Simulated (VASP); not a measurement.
# Te2W in VASP: a series of runs

The runs below take Te2W through single point, with PBE.

Program: VASP 6.6.1. These are calculated values, not measurements. Logs are shortened: lines on timing, memory, paths and dates and some standing lists are left out, and cuts for length are marked.

## 1. The structure

The cell holds a slab with vacuum, 3 atoms: a = 3.561 Å, b = 3.561 Å, c = 15.587 Å, α = 90.00°, β = 90.00°, γ = 120.00°.

## 2. Single point, PBE

The input, INCAR:

```
SYSTEM = Te2W
ALGO     = Normal         ! electronic algorithm
DIPOL    = 0.5 0.5 0.500
EDIFF    = 1E-7           ! SCF threshold, eV
ENCUT    = 400            ! plane-wave cutoff, eV
GGA      = PE             ! functional
IDIPOL   = 3            
ISIF     = 2              ! what is computed and relaxed
ISMEAR   = 0              ! smearing method
LASPH    = .TRUE.         ! aspherical terms in the spheres
LCHARG   = .FALSE.        ! write CHGCAR
LDIPOL   = .TRUE.       
LREAL    = .FALSE.        ! projectors in reciprocal space
LVACPOTAV= .TRUE.       
LVHAR    = .TRUE.       
LWAVE    = .FALSE.        ! write WAVECAR
NBANDS   = 24             ! bands
NELM     = 120            ! most SCF steps
PREC     = Accurate       ! precision mode
SIGMA    = 0.05           ! smearing width, eV
```

The input, KPOINTS:

```
k-points
0
G
  3 3 1
  0 0 0
```

The input, POSCAR:

```
Te2W
1.0
    3.5605951600      0.0000000000      0.0000000000
   -1.7802975800      3.0835658600      0.0000000000
    0.0000000000      0.0000000000     15.5865735768
Te W
2 1
Direct
    0.3333333333      0.6666666667      0.3849466960
    0.3333333333      0.6666666667      0.6150533040
    0.0000000000      0.0000000000      0.5000000000
```

Potentials or basis: VASP PAW PBE potentials, release 64 (Te, W_sv).

The run is started by

```bash
> cat potpaw_PBE.64/Te/POTCAR potpaw_PBE.64/W_sv/POTCAR > POTCAR
> mpirun -np 1 vasp_std > vasp.out
```

OUTCAR:

```text
SYSTEM = Te2W
   EDIFF = 1E-7
   ENCUT = 400
   GGA = PE
   ISIF = 2
   ISMEAR = 0
   LASPH = .TRUE.
   LREAL = .FALSE.
   NELM = 120
   PREC = Accurate

 Found      3 irreducible k-points:

 Following reciprocal coordinates:
            Coordinates               Weight
  0.000000  0.000000  0.000000      1.000000
  0.333333  0.000000  0.000000      6.000000
  0.333333  0.333333  0.000000      2.000000
   k-points           NKPTS =      3   k-points in BZ     NKDIM =      3   number of bands    NBANDS=     24
   number of dos      NEDOS =    301   number of ions     NIONS =      3
   total plane-waves  NPLWV =  62208
   dimension x,y,z NGX =    24 NGY =   24 NGZ =  108
   dimension x,y,z NGXF=    48 NGYF=   48 NGZF=  216
   ions per type =               2   1
   NGX,Y,Z   is equivalent  to a cutoff of  11.21, 11.21, 11.52 a.u.
   NGXF,Y,Z  is equivalent  to a cutoff of  22.41, 22.41, 23.04 a.u.
 SYSTEM =  Te2W
   PREC   = accura    normal or accurate (medium, high low for compatibility)
   ISTART =      0    job   : 0-new  1-cont  2-samecut
   ICHARG =      2    charge: 1-file 2-atom 10-const
   ISPIN  =      1    spin polarized calculation?
   LNONCOLLINEAR =      F non collinear calculations
   LSORBIT =      F    spin-orbit coupling
   LASPH  =      T    aspherical Exc in radial PAW
   ENCUT  =  400.0 eV  29.40 Ry    5.42 a.u.   5.81  5.81 25.42*2*pi/ulx,y,z
   NELM   =    120;   NELMIN=  2; NELMDL= -5     # of ELM steps
   EDIFF  = 0.1E-06   stopping-criterion for ELM
   LREAL  =      F    real-space projection
   EDIFFG = 0.1E-05   stopping-criterion for IOM
   NSW    =      0    number of steps for IOM
   IBRION =     -1    ionic relax: 0-MD 1-quasi-New 2-CG
   NFREE  =      0    steps in history (QN), initial steepest desc. (CG)
   ISIF   =      2    stress and relaxation
   ISYM   =      2    0-nonsym 1-usesym 2-fastsym
   POTIM  = 0.5000    time-step for ionic-motion
   TEBEG  =    0.0;   TEEND  =   0.0 temperature during run
   PSTRESS=    0.0 pullay stress
   NELECT =      26.0000    total number of electrons
   NUPDOWN=      -1.0000    fix difference up-down
   EMIN   =  10.00;   EMAX   =-10.00  energy-range for DOS
   EFERMI =   0.00;   METHOD = LEGACY
   ISMEAR =     0;   SIGMA  =   0.05  broadening in eV -4-tet -1-fermi 0-gaus
   EFERMI_NEDOS =   21; number of points for ismear=-14 and -15
   IALGO  =     38    algorithm
   IMIX   =      4    mixing-type and parameters
     AMIX     =   0.40;   BMIX     =  1.00
     AMIX_MAG =   1.60;   BMIX_MAG =  1.00
  volume/ion in A,a.u.               =      57.04       384.95
  Fermi-wavevector in a.u.,A,eV,Ry     =   0.873555  1.650780 10.382593  0.763099
  Thomas-Fermi vector in A             =   1.992962
   LORBIT       =      0    0 simple, 1 ext, 2 COOP (PROOUT), +10 PAW based schemes
   GGA     = PE    functional components
   LHFCALC =     F    Hartree Fock is set to
   AEXX    =    0.0000 exact exchange contribution
   IVDW    =     0    specifies the selected vdW correction
   LEPSILON=     F    determine dielectric tensor
   LRPA    =     F    only Hartree local field effects (RPA)
 non-spin polarized calculation
 Gauss-broadening in eV      SIGMA  =   0.05
  energy-cutoff  :      400.00
  volume of cell :      171.13
 maximum number of plane-waves:      3114
 NGX is ok and might be reduce to    24
   NGX = 11   NGY = 11   NGZ = 51

 number of electron      26.0000003 magnetization

 dipolmoment           0.000000      0.000000      0.000000 electrons x Angstroem

 Free energy of the ion-electron system (eV)
  ---------------------------------------------------
  ext. energy  EPLUGINS =         0.00000000
  ---------------------------------------------------
  free energy    TOTEN  =       -19.47238669 eV

  energy without entropy =      -19.47238669  energy(sigma->0) =      -19.47238669

 E-fermi :   1.1805     XC(G=0):  -5.3526

 val. band max:        0.9461090260   @ k =   0.3333   0.3333   0.0000
 cond. band min:       1.9327218261   @ k =   0.3333   0.3333   0.0000
 fundamental gap:      0.9866128001
 Fermi energy:         1.1804949089

 k-point     1 :       0.0000    0.0000    0.0000
  band No.  band energies     occupation
      1     -72.9333      2.00000
      2     -37.2366      2.00000
      3     -37.0829      2.00000
      4     -37.0829      2.00000
      5     -12.1915      2.00000
      6     -10.9864      2.00000
[... 16 lines left out ...]
     23       9.2630      0.00000
     24       9.6400      0.00000

 k-point     2 :       0.3333    0.0000    0.0000
  band No.  band energies     occupation
      1     -72.9310      2.00000
      2     -37.2216      2.00000
      3     -37.1557      2.00000
      4     -37.1003      2.00000
      5     -10.8162      2.00000
      6     -10.1275      2.00000
[... 16 lines left out ...]
     23       8.9195      0.00000
     24       9.3561      0.00000

 k-point     3 :       0.3333    0.3333    0.0000
  band No.  band energies     occupation
      1     -72.9298      2.00000
      2     -37.2142      2.00000
      3     -37.1564      2.00000
      4     -37.1444      2.00000
      5      -9.7812      2.00000
      6      -9.5066      2.00000
[... 16 lines left out ...]
     23       9.8024      0.00000
     24      10.0376      0.00000

------------------------ aborting loop because EDIFF is reached ----------------------------------------

  FORCE on cell =-STRESS in cart. coord.  units (eV):
  Direction    XX          YY          ZZ          XY          YZ          ZX
  --------------------------------------------------------------------------------------
  -------------------------------------------------------------------------------------
  Total        0.4078265      0.4078265      0.3338032      0.0000000      0.0000000      0.0000000
  in kB        3.8182076      3.8182076      3.1251768      0.0000000      0.0000000      0.0000000
  external PRESSURE =       3.5871973 kB  Pullay stress =       0.0000000 kB

 VOLUME and BASIS-vectors are now :
 -----------------------------------------------------------------------------
  energy-cutoff  :      400.00
  volume of cell :      171.13
      direct lattice vectors                 reciprocal lattice vectors
     3.560595160  0.000000000  0.000000000     0.280851924  0.162149934  0.000000000
    -1.780297580  3.083565860  0.000000000     0.000000000  0.324299868  0.000000000
     0.000000000  0.000000000 15.586573577     0.000000000  0.000000000  0.064157783

 POSITION                                       TOTAL-FORCE (eV/Angst)
 -----------------------------------------------------------------------------------
     -0.00000      2.05571      6.00000        -0.000000      0.000000     -0.098281
     -0.00000      2.05571      9.58657        -0.000000      0.000000      0.098281
      0.00000      0.00000      7.79329         0.000000      0.000000      0.000000
 -----------------------------------------------------------------------------------
    total drift:                                0.000000     -0.000000     -0.000000

  FREE ENERGIE OF THE ION-ELECTRON SYSTEM (eV)
  ---------------------------------------------------
  free  energy   TOTEN  =       -19.4723866901 eV

  energy  without entropy=      -19.4723866901  energy(sigma->0) =      -19.47238669

 vacuum level on the upper side and lower side of the slab         5.532         5.532
```

OSZICAR:

```text
N       E                     dE             d eps       ncg     rms          rms(c)
DAV:   1     0.127967132837E+03    0.12797E+03   -0.11683E+04   168   0.709E+02
DAV:   2    -0.110420937429E+02   -0.13901E+03   -0.13415E+03   184   0.184E+02
DAV:   3    -0.198797470070E+02   -0.88377E+01   -0.87686E+01   184   0.445E+01
[... 13 lines left out ...]
DAV:  17    -0.194723702797E+02   -0.49366E-04   -0.18282E-06   160   0.682E-03    0.707E-03
DAV:  18    -0.194723825412E+02   -0.12261E-04   -0.37938E-07   144   0.229E-03    0.384E-03
DAV:  19    -0.194723863610E+02   -0.38198E-05   -0.18317E-07   136   0.114E-03    0.123E-03
DAV:  20    -0.194723866087E+02   -0.24769E-06   -0.13105E-08   128   0.352E-04    0.573E-04
DAV:  21    -0.194723866901E+02   -0.81391E-07   -0.54579E-09   120   0.228E-04
   1 F= -.19472387E+02 E0= -.19472387E+02  d E =-.179347E-11
```

stdout:

```text
POSCAR found type information on POSCAR TeW
 POSCAR found :  2 types and       3 ions
 scaLAPACK will be used
 LDA part: xc-table for (Slater+PW92), standard interpolation
 POSCAR, INCAR and KPOINTS ok, starting setup
 FFT: planning ... GRIDC
 FFT: planning ... GRID_SOFT
 FFT: planning ... GRID
 WAVECAR not read
 entering main loop
 -----------------------------------------------------------------------------
|                                                                             |
|           W    W    AA    RRRRR   N    N  II  N    N   GGGG   !!!           |
|           W    W   A  A   R    R  NN   N  II  NN   N  G    G  !!!           |
|           W    W  A    A  R    R  N N  N  II  N N  N  G       !!!           |
|           W WW W  AAAAAA  RRRRR   N  N N  II  N  N N  G  GGG   !            |
|           WW  WW  A    A  R   R   N   NN  II  N   NN  G    G                |
|           W    W  A    A  R    R  N    N  II  N    N   GGGG   !!!           |
|                                                                             |
|     Did not find any points to average over, which means that no vacuum     |
|     field-free region was found. Please increase the size of  your cell     |
|     in the dimension of the dipole correction to obtain accurate            |
|     workfunction values.                                                    |
|                                                                             |
 -----------------------------------------------------------------------------
```

It took 14 s on 1 thread of AMD EPYC 9R14 (Zen 4), shared host; peak memory 0.2 GiB.

The run converged, but some of its settings lie outside the range that counts as converged, so its numbers aren't taken as properties of the slab.

Results:

```
Free energy                            : -19.4724 eV
Largest force                          : 0.098 eV/Å
Band gap on the k mesh                 : 0.99 eV, direct
Ionisation potential of the upper face : 4.59 eV
```

Caveat: the k mesh is coarse (spacing up to 0.68 Å⁻¹), so the values aren't converged; spin-orbit coupling is left out, which moves the levels of the heavy elements.

## 3. Single point, PBE

This run uses another cell than the first one, of 27.77 Å³/atom, 0.487 times its volume.

Edit INCAR of step 2 so:

```diff
@@ -4,3 +4,3 @@
 EDIFF    = 1E-7           ! SCF threshold, eV
-ENCUT    = 400            ! plane-wave cutoff, eV
+ENCUT    = 460            ! plane-wave cutoff, eV
 GGA      = PE             ! functional
```

The input, KPOINTS:

```
k-points
0
G
  6 6 1
  0 0 0
```

The input, POSCAR:

```
Te2W
1.0
    3.5605951600      0.0000000000      0.0000000000
   -1.7802975800      3.0835658600      0.0000000000
    0.0000000000      0.0000000000      7.5865735768
Te W
2 1
Direct
    0.3333333333      0.6666666667      0.2636236214
    0.3333333333      0.6666666667      0.7363763786
    0.0000000000      0.0000000000      0.5000000000
```

Potentials or basis: VASP PAW PBE potentials, release 64 (Te, W_sv).

The run is started by

```bash
> cat potpaw_PBE.64/Te/POTCAR potpaw_PBE.64/W_sv/POTCAR > POTCAR
> mpirun -np 1 vasp_std > vasp.out
```

It took 11 s on 1 thread of AMD EPYC 9R14 (Zen 4), shared host; peak memory 0.16 GiB.

The run converged, but some of its settings lie outside the range that counts as converged, so its numbers aren't taken as properties of the slab.

Results:

| Quantity | Value |
| --- | --- |
| Free energy | -19.0298 eV |
| Largest force | 0.102 eV/Å |
| Band gap on the k mesh | 1.10 eV, direct |

Caveat: spin-orbit coupling is left out, which moves the levels of the heavy elements.
